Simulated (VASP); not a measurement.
# NaHg3 (P4mm) in VASP: further runs, part 2 of 2

VASP 6.6.1.

### 4 Single point, PBEsol (strained and moved within a subgroup)

The input, INCAR:

```
PREC = Accurate
ENCUT = 520
EDIFF = 1E-7
ISMEAR = 0
SIGMA = 0.1
LREAL = F
LASPH = T
NELM = 100
ALGO = Fast
ISIF = 2
LWAVE = F
LCHARG = T
GGA = PS
LELF = T
LVHAR = T
NBANDS = 30
```

The input, KPOINTS:

```
Automatic mesh
0
Gamma
  8 8 8
```

The input, POSCAR:

```
NaHg3
1.0
    4.8617546890      0.0000000000      0.0000000000
    0.0000000000      4.8617546890      0.0000000000
    0.0000000000      0.0000000000      4.7225358271
Na Hg
1 3
Direct
    0.0000000000      0.0000000000      0.0008175590
    0.0000000000      0.5000000000      0.5049917489
    0.5000000000      0.0000000000      0.5049917489
    0.5000000000      0.5000000000     -0.0108010569
```

Potentials or basis: VASP PAW PBE potentials, release 64 (Na_pv, Hg).

The run is started by

```sh
$ cat potpaw_PBE.64/Na_pv/POTCAR potpaw_PBE.64/Hg/POTCAR > POTCAR
$ mpirun -np 1 vasp_std > vasp.out
```

OUTCAR:

```text
PREC = Accurate
   ENCUT = 520
   EDIFF = 1E-7
   ISMEAR = 0
   LREAL = F
   LASPH = T
   NELM = 100
   ISIF = 2
   GGA = PS

 ion  position               nearest neighbor table
   1  0.000  0.000  0.001-
   2  0.000  0.500  0.505-   4 3.34   4 3.34   3 3.44   3 3.44   3 3.44   3 3.44   4 3.44   4 3.44

   3  0.500  0.000  0.505-   4 3.34   4 3.34   2 3.44   2 3.44   2 3.44   2 3.44   4 3.44   4 3.44

   4  0.500  0.500  0.989-   2 3.34   3 3.34   3 3.34   2 3.34   3 3.44   2 3.44   2 3.44   3 3.44

  LATTYP: Found a simple tetragonal cell.
 ALAT       =     4.8617546890
 C/A-ratio  =     0.9713644824

  Lattice vectors:

 A1 = (   4.8617546890,   0.0000000000,   0.0000000000)
 A2 = (   0.0000000000,   4.8617546890,   0.0000000000)
 A3 = (   0.0000000000,   0.0000000000,   4.7225358271)

Analysis of symmetry for initial positions (statically):
=====================================================================
 Subroutine PRICEL returns:
 Original cell was already a primitive cell.

 Routine SETGRP: Setting up the symmetry group for a
 simple tetragonal supercell.

 Subroutine GETGRP returns: Found  8 space group operations
 (whereof  8 operations were pure point group operations)
 out of a pool of 16 trial point group operations.

The static configuration has the point symmetry C_4v.

Analysis of symmetry for dynamics (positions and initial velocities):
=====================================================================
 Subroutine PRICEL returns:
 Original cell was already a primitive cell.

 Routine SETGRP: Setting up the symmetry group for a
 simple tetragonal supercell.

 Subroutine GETGRP returns: Found  8 space group operations
[... 122 lines left out ...]
   ISMEAR =     0;   SIGMA  =   0.10  broadening in eV -4-tet -1-fermi 0-gaus
   EFERMI_NEDOS =   21; number of points for ismear=-14 and -15
   IALGO  =     68    algorithm
   IMIX   =      4    mixing-type and parameters
     AMIX     =   0.40;   BMIX     =  1.00
     AMIX_MAG =   1.60;   BMIX_MAG =  1.00
  volume/ion in A,a.u.               =      27.91       188.32
  Fermi-wavevector in a.u.,A,eV,Ry     =   1.191179  2.251003 19.305423  1.418909
  Thomas-Fermi vector in A             =   2.327247
   LORBIT       =      0    0 simple, 1 ext, 2 COOP (PROOUT), +10 PAW based schemes
   GGA     = PS    functional components
   LHFCALC =     F    Hartree Fock is set to
   AEXX    =    0.0000 exact exchange contribution
   IVDW    =     0    specifies the selected vdW correction
   LEPSILON=     F    determine dielectric tensor
   LRPA    =     F    only Hartree local field effects (RPA)
 non-spin polarized calculation
 RMM-DIIS sequential band-by-band and
 Gauss-broadening in eV      SIGMA  =   0.10
  energy-cutoff  :      520.00
  volume of cell :      111.62
 maximum number of plane-waves:      3032
   NGX = 19   NGY = 19   NGZ = 17

 number of electron      42.9999992 magnetization

 Free energy of the ion-electron system (eV)
  ---------------------------------------------------
  ext. energy  EPLUGINS =         0.00000000
  ---------------------------------------------------
  free energy    TOTEN  =        -3.68240017 eV

  energy without entropy =       -3.67671259  energy(sigma->0) =       -3.67955638

 E-fermi :   1.5108     XC(G=0):  -9.4146

 val. band max:        1.4899062307   @ k =   0.1250   0.1250   0.1250
 cond. band min:       1.5334463317   @ k =   0.2500   0.1250   0.2500
 fundamental gap:      0.0435401010
 Fermi energy:         1.5108386526

 k-point     1 :       0.0000    0.0000    0.0000
  band No.  band energies     occupation
      1     -22.9794      2.00000
      2     -22.9789      2.00000
      3     -22.9789      2.00000
      4      -6.1813      2.00000
      5      -5.8048      2.00000
      6      -5.8048      2.00000
[... 781 lines left out ...]
     29       8.0865      0.00000
     30       9.2332      0.00000

 [... further k-points ...]

------------------------ aborting loop because EDIFF is reached ----------------------------------------

  FORCE on cell =-STRESS in cart. coord.  units (eV):
  Direction    XX          YY          ZZ          XY          YZ          ZX
  --------------------------------------------------------------------------------------
  -------------------------------------------------------------------------------------
  Total       -2.2714572     -2.2714572     -2.0487546      0.0000000      0.0000000      0.0000000
  in kB      -32.6027169    -32.6027169    -29.4062184      0.0000000      0.0000000      0.0000000
  external PRESSURE =     -31.5372174 kB  Pullay stress =       0.0000000 kB

 VOLUME and BASIS-vectors are now :
 -----------------------------------------------------------------------------
  energy-cutoff  :      520.00
  volume of cell :      111.62
      direct lattice vectors                 reciprocal lattice vectors
     4.861754689  0.000000000  0.000000000     0.205687054  0.000000000  0.000000000
     0.000000000  4.861754689  0.000000000     0.000000000  0.205687054  0.000000000
     0.000000000  0.000000000  4.722535827     0.000000000  0.000000000  0.211750643

 POSITION                                       TOTAL-FORCE (eV/Angst)
 -----------------------------------------------------------------------------------
      0.00000      0.00000      0.00386         0.000000      0.000000      0.027443
      0.00000      2.43088      2.38484         0.000000     -0.000000     -0.041269
      2.43088      0.00000      2.38484         0.000000      0.000000     -0.041269
      2.43088      2.43088      4.67153         0.000000     -0.000000      0.055094
 -----------------------------------------------------------------------------------
    total drift:                                0.000000      0.000000      0.000311

  FREE ENERGIE OF THE ION-ELECTRON SYSTEM (eV)
  ---------------------------------------------------
  free  energy   TOTEN  =        -3.6824001734 eV

  energy  without entropy=       -3.6767125923  energy(sigma->0) =       -3.67955638
```

OSZICAR:

```text
N       E                     dE             d eps       ncg     rms          rms(c)
DAV:   1     0.373425147615E+03    0.37343E+03   -0.20811E+04  4564   0.141E+03
DAV:   2     0.131212529065E+02   -0.36030E+03   -0.34328E+03  4548   0.389E+02
DAV:   3    -0.366147245997E+01   -0.16783E+02   -0.16600E+02  5210   0.907E+01
DAV:   4    -0.383850608177E+01   -0.17703E+00   -0.17696E+00  4848   0.893E+00
DAV:   5    -0.384033853442E+01   -0.18325E-02   -0.18324E-02  5124   0.871E-01    0.285E+00
RMM:   6    -0.369138523164E+01    0.14895E+00   -0.39588E-01  4571   0.406E+00    0.255E+00
RMM:   7    -0.368341741921E+01    0.79678E-02   -0.45266E-02  4953   0.965E-01    0.162E+00
RMM:   8    -0.368244574722E+01    0.97167E-03   -0.49932E-03  5067   0.685E-01    0.104E-01
RMM:   9    -0.368238352875E+01    0.62218E-04   -0.17567E-03  5274   0.293E-01    0.367E-02
RMM:  10    -0.368239923447E+01   -0.15706E-04   -0.16356E-04  5146   0.120E-01    0.209E-02
RMM:  11    -0.368239983124E+01   -0.59677E-06   -0.25490E-05  5833   0.493E-02    0.239E-03
RMM:  12    -0.368239999369E+01   -0.16244E-06   -0.56440E-06  6633   0.196E-02    0.277E-03
RMM:  13    -0.368240016756E+01   -0.17387E-06   -0.19077E-06  5985   0.104E-02    0.936E-04
RMM:  14    -0.368240017341E+01   -0.58553E-08   -0.31052E-07  3420   0.380E-03
   1 F= -.36824002E+01 E0= -.36795564E+01  d E =-.568758E-02
```

It took 91 s on 1 thread of Intel Xeon 6975P-C (Granite Rapids), shared host; peak memory 0.33 GiB.

What came out:

```yaml
Free_energy: -3.6824 eV
Pressure: -3.2 GPa
Largest_force: 0.055 eV/Å
Band_gap_on_the_k_mesh: none (metal or under the smearing width)
```

Forces on the atoms (eV/Å):
```
Na   0.000  0.000  0.027
Hg   0.000  0.000 -0.041
Hg   0.000  0.000 -0.041
Hg   0.000  0.000  0.055
```

Caveat: the PAW data sets were made with another functional, which shifts forces and pressure a little. Spin-orbit coupling is left out, which matters for the levels of Hg.
